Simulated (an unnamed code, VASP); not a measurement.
## Cross-check of BiTeI between VASP and the unnamed code

One calculation is typed for both programs; each brings its own data sets and cutoff. How far apart do they land? The cell is taken from a series of VASP runs on this material, whose earlier steps may have relaxed, scaled or displaced it; both programs get it as it stands.

Method: plane waves, with VASP 6.6.1 beside it; relaxation of cell and atoms at LDA and relaxation of cell and atoms at PBEsol with D4, in the unnamed code.

## 1. The structure

It takes space group P3m1 (No. 156, trigonal). Conventional cell: a = 4.305 Å, b = 4.305 Å, c = 6.668 Å, α = 90.00°, β = 90.00°, γ = 120.00°. Nearest to Bi lie 3 Te at 3.01 Å and 3 I at 3.24 Å. I has 3 Bi at 3.24 Å nearest. Nearest to Te lie 3 Bi at 3.01 Å. Farther neighbours and most contacts between anions are not listed.

Structure file:

```xyz
3
Lattice="4.3055 0.0000 0.0000 -2.1527 3.7286 0.0000 0.0000 0.0000 6.6681" Properties=species:S:1:pos:R:3 pbc="T T T"
Bi    0.0000    0.0000    6.1397
I     0.0000    2.4858    1.5515
Te    2.1527    1.2429    4.4401
```

## 2. VASP: relaxation of cell and atoms, LDA

The relaxed volume is the usual yardstick between codes: its relative difference is about their pressure difference at one cell divided by the bulk modulus.

Lines of VASP's logs that name or quote its potential files are left out.

Contents of INCAR:

```
SYSTEM = BiTeI
PREC = Accurate
ENCUT = 450
EDIFF = 1E-06
NELM = 100
ISMEAR = 0
SIGMA = 0.03
LREAL = .FALSE.
ALGO = Normal
GGA = CA
NBANDS = 20
LORBIT = 11
LWAVE = .FALSE.
LCHARG = .FALSE.
KPAR = 2
IBRION = 2
NSW = 50
ISIF = 3
EDIFFG = -0.004
```

Contents of POSCAR:

```
BiTeI
1.0
    4.3054696980      0.0000000000      0.0000000000
   -2.1527348490      3.7286461337      0.0000000000
    0.0000000000      0.0000000000      6.6681283276
Bi I Te
1 1 1
Direct
    0.0000000000      0.0000000000      0.9207565093
    0.3333333333      0.6666666667      0.2326671590
    0.6666666667      0.3333333333      0.6658763217
```

Contents of KPOINTS:

```
Automatic mesh
0
Gamma
6 6 4
0 0 0
```

The projector-augmented-wave data sets are Bi_d, I and Te (LDA family, release 64).

Launch:

```bash
$ mpirun -np 2 vasp_std
```

Numbers of over 12 decimals in the logs are rounded to 6 here.

Log:

```text
[banner, memory and clock lines left out]
running    2 mpi-ranks, on    1 nodes
 distrk:  each k-point on    1 cores,    2 groups
 distr:  one band on    1 cores,    1 groups

 POSCAR found type information on POSCAR BiI Te
 POSCAR found :  3 types and       3 ions
 LDA part: xc-table for (Slater(with rela. corr.)+CA(PZ))
 , standard interpolation
 POSCAR, INCAR and KPOINTS ok, starting setup
 FFT: planning ... GRIDC
 FFT: planning ... GRID_SOFT
 FFT: planning ... GRID
 WAVECAR not read
 entering main loop
       N       E                     dE             d eps       ncg     rms          rms(c)
DAV:   1     0.202971745128E+03    0.20297E+03   -0.11014E+04   960   0.122E+03
DAV:   2     0.679288502132E+01   -0.19618E+03   -0.18988E+03  1052   0.300E+02
DAV:   3    -0.109504246215E+02   -0.17743E+02   -0.17502E+02  1160   0.981E+01
DAV:   4    -0.115457550784E+02   -0.59533E+00   -0.59468E+00  1212   0.203E+01
DAV:   5    -0.115625659477E+02   -0.16811E-01   -0.16810E-01  1248   0.310E+00    0.561E+00
DAV:   6    -0.113844636927E+02    0.17810E+00   -0.61760E-01  1252   0.440E+00    0.400E+00
DAV:   7    -0.113769557007E+02    0.75080E-02   -0.10620E-01  1136   0.151E+00    0.135E+00
DAV:   8    -0.113759608877E+02    0.99481E-03   -0.94584E-03  1100   0.661E-01    0.350E-01
DAV:   9    -0.113758169160E+02    0.14397E-03   -0.12339E-03  1120   0.216E-01    0.121E-01
DAV:  10    -0.113758216732E+02   -0.47572E-05   -0.14304E-04  1104   0.645E-02    0.289E-02
DAV:  11    -0.113758236887E+02   -0.20155E-05   -0.12977E-05  1504   0.209E-02    0.134E-02
DAV:  12    -0.113758239239E+02   -0.23521E-06   -0.60495E-07   672   0.467E-03
   1 F= -.11375824E+02 E0= -.11375824E+02  d E =-.113758E+02
 curvature:   0.00 expect dE= 0.000E+00 dE for cont linesearch  0.000E+00
 trial: gam= 0.00000 g(F)=  0.692E-06 g(S)=  0.944E-08 ort = 0.000E+00 (trialstep = 0.100E+01)
 search vector abs. value=  0.702E-06
 reached required accuracy - stopping structural energy minimisation
```

Parts of OUTCAR (step 2):

```text
ion  position               nearest neighbor table
   1  0.000  0.000  0.921-   3 3.01   3 3.01   3 3.01   2 3.24   2 3.24   2 3.24
   2  0.333  0.667  0.233-   1 3.24   1 3.24   1 3.24
   3  0.667  0.333  0.666-   1 3.01   1 3.01   1 3.01

  LATTYP: Found a hexagonal cell.
 ALAT       =     4.3054696980
 C/A-ratio  =     1.5487574633

 Subroutine GETGRP returns: Found  6 space group operations
 (whereof  6 operations were pure point group operations)

The static configuration has the point symmetry C_3v.

 Found     24 irreducible k-points:

   k-points           NKPTS =     24   k-points in BZ     NKDIM =     24   number of bands    NBANDS=     20

   dimension x,y,z NGX =    30 NGY =   30 NGZ =   48
   dimension x,y,z NGXF=    60 NGYF=   60 NGZF=   96

   ENCUT  =  450.0 eV  33.07 Ry    5.75 a.u.   7.45  7.45 11.53*2*pi/ulx,y,z

   NELECT =      28.0000    total number of electrons

 k-points in reciprocal lattice and weights: Automatic mesh
   0.00000000  0.00000000  0.00000000       0.007
   0.16666667 -0.00000000  0.00000000       0.042
   0.33333333 -0.00000000  0.00000000       0.042
   0.50000000 -0.00000000  0.00000000       0.021
   0.16666667  0.16666667  0.00000000       0.042
   0.33333333  0.16666667  0.00000000       0.083
   0.33333333  0.33333333  0.00000000       0.014
   0.00000000  0.00000000  0.25000000       0.014
   0.16666667 -0.00000000  0.25000000       0.042
[...]
0.33333333  0.16666667  0.50000000       0.083
   0.33333333  0.33333333  0.50000000       0.014

 average (electrostatic) potential at core
       1-106.0492       2 -91.2207       3 -89.7797

 E-fermi :   5.1419

 k-point     1 :       0.0000    0.0000    0.0000
  band No.  band energies     occupation
    ...
     10       3.4509      2.00000
     11       3.4509      2.00000
     12       3.8966      2.00000
     13       3.8966      2.00000
     14       4.0511      2.00000
     15       6.4882      0.00000
     16       6.9516      0.00000
     17       6.9516      0.00000
     18      10.6603      0.00000
     19      11.1856      0.00000
    ...

 k-point     2 :       0.1667   -0.0000    0.0000
  band No.  band energies     occupation
    ...
     10       2.5241      2.00000
     11       2.8518      2.00000
     12       4.1176      2.00000
     13       4.1689      2.00000
     14       4.6215      2.00000
     15       6.4766      0.00000
     16       7.1027      0.00000
     17       7.1206      0.00000
     18      10.1058      0.00000
     19      11.0232      0.00000
    ...

 k-point     3 :       0.3333   -0.0000    0.0000
  band No.  band energies     occupation
    ...
     10       1.5243      2.00000
     11       2.2083      2.00000
     12       3.1053      2.00000
     13       4.0729      2.00000
     14       4.4903      2.00000
     15       6.4485      0.00000
     16       7.2557      0.00000
     17       8.2716      0.00000
     18       9.0952      0.00000
     19      11.9180      0.00000
    ...

  Total        0.0001205      0.0001205      0.0007468      0.0000000      0.0000000      0.0000000
  in kB        0.0018036      0.0018036      0.0111775      0.0000000      0.0000000      0.0000000
  external PRESSURE =       0.0049282 kB  Pullay stress =       0.0000000 kB

  energy-cutoff  :      450.00
  volume of cell :      107.05
      direct lattice vectors                 reciprocal lattice vectors
     4.305469698  0.000000000  0.000000000     0.232262696  0.134096930  0.000000000
    -2.152734849  3.728646134  0.000000000     0.000000000  0.268193860  0.000000000
     0.000000000  0.000000000  6.668128328     0.000000000  0.000000000  0.149967120

 POSITION                                       TOTAL-FORCE (eV/Angst)
 -----------------------------------------------------------------------------------
      0.00000      0.00000      6.13972         0.000000     -0.000000     -0.001851
     -0.00000      2.48576      1.55145        -0.000000      0.000000      0.003071
      2.15273      1.24288      4.44015         0.000000      0.000000     -0.001220
 -----------------------------------------------------------------------------------
    total drift:                               -0.000000     -0.000000     -0.000167

  FREE ENERGIE OF THE ION-ELECTRON SYSTEM (eV)
  ---------------------------------------------------
  free  energy   TOTEN  =       -11.3758239239 eV

  energy  without entropy=      -11.3758239239  energy(sigma->0) =      -11.37582392

 reached required accuracy - stopping structural energy minimisation

 total charge
# of ion       s       p       d       tot
------------------------------------------
    1        1.613   1.132   9.950  12.696
    2        1.527   2.738   0.017   4.283
    3        1.410   1.932   0.026   3.368
--------------------------------------------------
tot          4.551   5.803   9.994  20.347

[... 3 further parts left out ...]
```

CONTCAR:

```
BiTeI
   1.00000000000000
     4.3054696979999996    0.0000000000000000    0.0000000000000000
    -2.1527348489999998    3.7286461336999999    0.0000000000000000
     0.0000000000000000    0.0000000000000000    6.6681283275999998
  Bi              I               Te
     1     1     1
Direct
     0.0000000000000000    0.0000000000000000    0.9207565092999985
     0.3333333332999970    0.6666666667000030    0.2326671590000018
     0.6666666667000030    0.3333333332999970    0.6658763216999972
```

## 3. The unnamed code: relaxation of cell and atoms, LDA

The unnamed code runs on its default PAW (the set named soft_2) files.

The same cell, functional (in two slightly different forms), mesh and smearing now go to the unnamed code, which takes its cutoff from its data sets.

Contents of input.yaml:

```yaml
crystal:
  lattice:
    - [4.305469698, 0.0, 0.0]
    - [-2.152734849, 3.7286461337, 0.0]
    - [0.0, 0.0, 6.6681283276]
  atoms:
    - { symbol: Bi, position: [0.0, 0.0, 0.9207565093] }
    - { symbol: I, position: [0.3333333333, 0.6666666667, 0.232667159] }
    - { symbol: Te, position: [0.6666666667, 0.3333333333, 0.6658763217] }
hamiltonian:
  xc: lda
  pseudopotentials: { kind: paw }
kpoints:
  mp_grid: { grid: [6, 6, 4] }
scf:
  occupations: { method: gaussian, width: 0.03 }
relax:
  f_tol: 0.01
  max_steps: 60
  cell: { stress_tol: 0.05 }
output:
  forces: true
  stress: true
  write_density: true
  write_potential: true
  elf: true
  volumetric_format: npy
```

Launch:

```bash
$ dft run input.yaml --threads 4 --pin off --max-ram 9216MiB --backend cpu --events-out ev --progress --plain --runs-dir out
```

Log:

```text
Engine: dft, aarch64-unknown-linux-gnu
Pseudopotentials: kind: paw
Pseudopotential: Bi, paw, valence charge 15, recommended cutoff 420 eV (normal), Bi.paw
Pseudopotential: I, paw, valence charge 17, recommended cutoff 420 eV (normal), I.paw
Pseudopotential: Te, paw, valence charge 16, recommended cutoff 420 eV (normal), Te.paw
Functional definition: SPW92
  exchange = slater_x
  correlation = pw_c
Crystal: 3 atoms, lattice volume = 107.047 Å³
Basis set: ecut = 420 eV, 2093 PW (Γ)
Bands: 29, of which v1, the nominal top of the filled ones, is band 24 counted from 1 (23 counted from 0)
Symmetry: 6 space group operations
Space group: P3m1 (ITA 156), of the structure as read, at distance tolerance 4.7e-5 Å
k-points: 24 of 144 (time reversal used)
Non-local potential: Bi, projectors of the file, l = 0: 2, l = 1: 2, l = 2: 2, l = 3: 2
Non-local potential: I, projectors of the file, l = 0: 2, l = 1: 2, l = 2: 2, l = 3: 2
Non-local potential: Te, projectors of the file, l = 0: 2, l = 1: 2, l = 2: 2, l = 3: 2
PAW form: soft (Blöchl's): semilocal exchange-correlation on the pseudo side does not see the compensation charge
PAW frozen core: Bi, regenerated for the run's functional, and the local potential with it (the file was generated under x = pbe(κ = 0.804, μ = 0.219515), c = pbe(β = 0.066725))
PAW frozen core: I, regenerated for the run's functional, and the local potential with it (the file was generated under x = pbe(κ = 0.804, μ = 0.219515), c = pbe(β = 0.066725))
PAW frozen core: Te, regenerated for the run's functional, and the local potential with it (the file was generated under x = pbe(κ = 0.804, μ = 0.219515), c = pbe(β = 0.066725))
PAW one-centre angular grid: Bi, 590 points (default); XC on 64 Gauss nodes
PAW one-centre angular grid: I, 590 points (default); XC on 64 Gauss nodes
PAW one-centre angular grid: Te, 590 points (default); XC on 64 Gauss nodes
Initial density: superposition of atomic densities (neutral atoms: chi_scale 0, normalization atom), corrected by the library's trained network
Initial wavefunctions: pseudopotential atomic-orbital guess
Functional: x = slater, c = lda
SCF iter   1: F=—  HF=-26269.918381 eV  |F-HF|=—  |Δ(HF+E_count)|=         —  Δρ=4.02e-3  dr2=1.01e-2  ethr=1.77e-3  ⟨swp⟩=8.2  Hψ=3558  notcnv=0
preconditioner: auto → Resta (q_TF=auto, 2.387 Å⁻¹)  ε∞=3.8  [insulator: Δε(μ)=0.993 eV  Ē_g=9.053 eV  σ=0.030 eV  W_gap=1.00  n_scr=22 (ndim 8)  ℏωp=15.2 eV  f_vac=0.034  D(μ)=0.00/eV (n_scr^D=0)  ε∞_Penn≈3.8]
SCF iter   2: F=—  HF=-26269.914662 eV  |F-HF|=—  |Δ(HF+E_count)|=   3.72e-3  Δρ=2.17e-3  dr2=2.31e-3  ethr=2.10e-5  ⟨swp⟩=2.2  Hψ=1419  notcnv=0  defer=19
SCF iter   3: F=—  HF=-26269.914304 eV  |F-HF|=—  |Δ(HF+E_count)|=   3.59e-4  Δρ=3.90e-4  dr2=2.49e-4  ethr=4.81e-6  ⟨swp⟩=2.8  Hψ=1311  notcnv=0  defer=19
SCF iter   4: F=—  HF=-26269.914261 eV  |F-HF|=—  |Δ(HF+E_count)|=   4.31e-5  Δρ=1.28e-4  dr2=2.05e-5  ethr=5.18e-7  ⟨swp⟩=2.1  Hψ=890  notcnv=0  defer=19
SCF iter   5: F=—  HF=-26269.914261 eV  |F-HF|=—  |Δ(HF+E_count)|=   1.36e-7  Δρ=2.98e-5  dr2=1.27e-6  ethr=4.28e-8  ⟨swp⟩=2.5  Hψ=1126  notcnv=0  defer=19
SCF iter   6: F=—  HF=-26269.914261 eV  |F-HF|=—  |Δ(HF+E_count)|=   6.54e-8  Δρ=9.68e-6  dr2=1.54e-7  ethr=2.65e-9  ⟨swp⟩=2.0  Hψ=1128  notcnv=0  defer=19
SCF iter   7: F=-26269.914261 eV  HF=-26269.914261 eV  |F-HF|=5.11e-9  |Δ(HF+E_count)|=   4.54e-8  Δρ=2.66e-6  dr2=2.31e-8  ethr=2.08e-10  ⟨swp⟩=9.2  Hψ=4763  notcnv=0
SCF 1 converged in 7 iterations: F = -26269.914261 eV  dr2 = 2.31e-8
  greatest PAW one-centre occupation: 1.000 electrons in one spin orbital (limit 2), on the I atom at site 1 (counted from 0), in its partial waves of l = 2
relax step   1: F+E_penalty+E_count = -26269.91426066 eV  Δ(F+E_penalty+E_count) = +0.000e0 eV  max|allowed force component| = 3.853e-2 eV/Å  Δτ_max = 0.0000 Å  P = -0.133 GPa  Ω = 107.047 Å³  (7 SCF iters, dr2 threshold 1.00e-7 eV, accepted)
[...]
relax step   2: F+E_penalty+E_count = -26269.91431801 eV  Δ(F+E_penalty+E_count) = -5.735e-5 eV  max|allowed force component| = 4.625e-2 eV/Å  Δτ_max = 0.0054 Å  P = +0.104 GPa  Ω = 106.707 Å³  energy of the carried Pulay correction = +6.643e-5 eV  (4 SCF iters, dr2 threshold 9.28e-8 eV, rejected (line search))
[...]
relax step   3: F+E_penalty+E_count = -26269.91445974 eV  Δ(F+E_penalty+E_count) = -1.991e-4 eV  max|allowed force component| = 1.297e-3 eV/Å  Δτ_max = 0.0022 Å  P = -0.008 GPa  Ω = 106.843 Å³  energy of the carried Pulay correction = +3.997e-5 eV  (7 SCF iters, accepted)
[...]
relax step   4: F+E_penalty+E_count = -26269.91440266 eV  Δ(F+E_penalty+E_count) = +5.709e-5 eV  max|allowed force component| = 1.294e-3 eV/Å  Δτ_max = 0.0000 Å  P = -0.008 GPa  Ω = 106.843 Å³  stress off target by 9.00e-3 GPa  SCF on the basis re-selected at this cell (its energy is not comparable with the rows above)  (4 SCF iters)
basis re-selected at this cell: Δ(F+E_penalty+E_count) = +5.709e-5 eV, ΔP = +0.000 GPa vs the last step (what re-selecting the basis moved, of the pressure what is left beyond the Pulay correction that the steps carried, after the strain that the cell walked since its last selection, with what the two solves' SCF thresholds leave and, on support functions, any second-order correction that the steps lacked; it is no m [...]
SCF converged after 4 iterations
Free energy (F): -26269.914403 eV
Harris-Foulkes:  -26269.914403 eV  (|F-HF|=0.00e0)
Internal energy: -26269.914403 eV  (E = F + TS)
E sigma→0 (E₀):  -26269.914403 eV
Fermi energy:    8.281849 eV
--- Per-component energies (eV) ---
  E_band       = -756.293264
  E_kinetic    = 674.602115
  E_local      = -4832.125824  (includes V_loc(G=0)·N_el)
  E_nonlocal   = 174.154666
  E_hartree    = 2348.073450
  E_xc         = -402.833753
  E_vxc        = -379.511344  (∫ρ·V_xc dr)
  E_paw        = -19521.520228  (= ΣΔE_a)
  E_vpaw       = -1089.559298  (= ΣTr[D̂ρ^β])
  E_aug_tail   = -0.000648  (compensation charges beyond the density's cutoff)
  E_ewald      = -4711.719172
  E_core_change = 1.454991  (= ΣΔE_core)
  E_smearing   = -0.000000  (= −TS)
  E_closure    = -0.000000  (closes the sum)
  Σ components = -26269.914403   (vs F -26269.914403, Δ=0.00e0)
--- Forces (eV/Å), atoms counted from 1 ---
  atom   1  Bi    -0.00000000    -0.00000000    -0.00129393
  atom   2  I     -0.00000000     0.00000000     0.00039925
  atom   3  Te     0.00000000     0.00000000     0.00089471
  max |Σ_I F_I| component: 3.19e-8 eV/Å
--- Stress (GPa, compression-positive) ---
       -0.008997      -0.000000       0.000000
       -0.000000      -0.008997      -0.000000
        0.000000      -0.000000      -0.007279
  P = ⅓ Tr σ = -0.0084 GPa (-0.084 kbar)
--- Band table (eV; the first three rows and the last of 24) ---
  k-point 0: bands = [... 20 lower, 6.2877, 6.7295, 6.7295, 6.8710, 9.3307, 9.7904, 9.7904, 13.5190, ... 1 higher]
  k-point 1: bands = [... 20 lower, 6.2022, 6.8925, 6.8925, 7.3488, 9.0921, 9.5981, 9.5981, 13.1817, ... 1 higher]
  k-point 2: bands = [... 20 lower, 6.1440, 7.0382, 7.0382, 7.7746, 8.7891, 9.4055, 9.4055, 12.8886, ... 1 higher]
  k-point 23: bands = [... 20 lower, 3.7723, 6.7114, 6.9525, 7.2674, 9.4773, 10.0040, 10.4495, 14.3019, ... 1 higher]
--- Relaxed structure (3 steps of the walk, 2 accepted, 1 SCFs on fresh bases) ---
  F+E_penalty+E_count = -26269.91440266 eV   max|allowed force component| = 1.294e-3 eV/Å   (the final SCF, on the basis selected at the relaxed cell)
  cell:  # Å, volume = 106.8425 Å³
    - [4.302625, 0.0, 0]
    - [-2.151313, 3.726183, -1.729636879839683e-19]
    - [0, -3.09319797625523e-19, 6.664175]
  atoms:
    - { symbol: Bi, position: [0, 0, 0.920553] }
    - { symbol: I, position: [0.333333, 0.666667, 0.232537] }
    - { symbol: Te, position: [0.666667, 0.333333, 0.666209] }
```

Wall time 14 s (4 threads of Arm Neoverse N1, shared host); peak memory 0.43 GiB; 52 s of CPU time.

## 4. Differences

Known differences besides the potentials themselves: the two LDA forms differ slightly; both relaxations stop at a tolerance, which leaves soft axes loose, and VASP keeps its plane-wave basis; the data sets hold 48 valence electrons in the unnamed code (default PAW (the set named soft_2) files) and 28 in VASP; the cutoff is 420 eV in the unnamed code and 450 eV in VASP; VASP's log shows a relativistic correction to its local exchange, the unnamed code's none; the unnamed code adds a Pulay correction to the stress that steers its cell, VASP none. Total energies have different zeros and are not compared.

The two programs side by side:

```
                                         quantity  unnamed   VASP  difference
                                      volume (Å³)  106.84  107.05     -0.19 %
edge a after relaxation, in the typed setting (Å)   4.303   4.306     -0.07 %
edge c after relaxation, in the typed setting (Å)   6.664   6.668     -0.06 %
```

The walks stopped with -0.01 GPa left in the unnamed code and 0.00 GPa in VASP; each walk ends within a tolerance, so the volume difference is uncertain by about these residues over the bulk modulus, most in soft cells.

(Continued in part 2 of 2.)

[Lines on the potential files, build, host, timing and source positions are cut from VASP's logs without a mark.]

[Logs are printed without paths, hosts, clocks, repeated set-up lines and the standing remarks that a program may print on its own settings, such as how far it seeks lower states.]

[Hosts, paths, dates, database ids (printed as entryN), source tags and the programs' standing remarks are cut or masked in the printed files.]
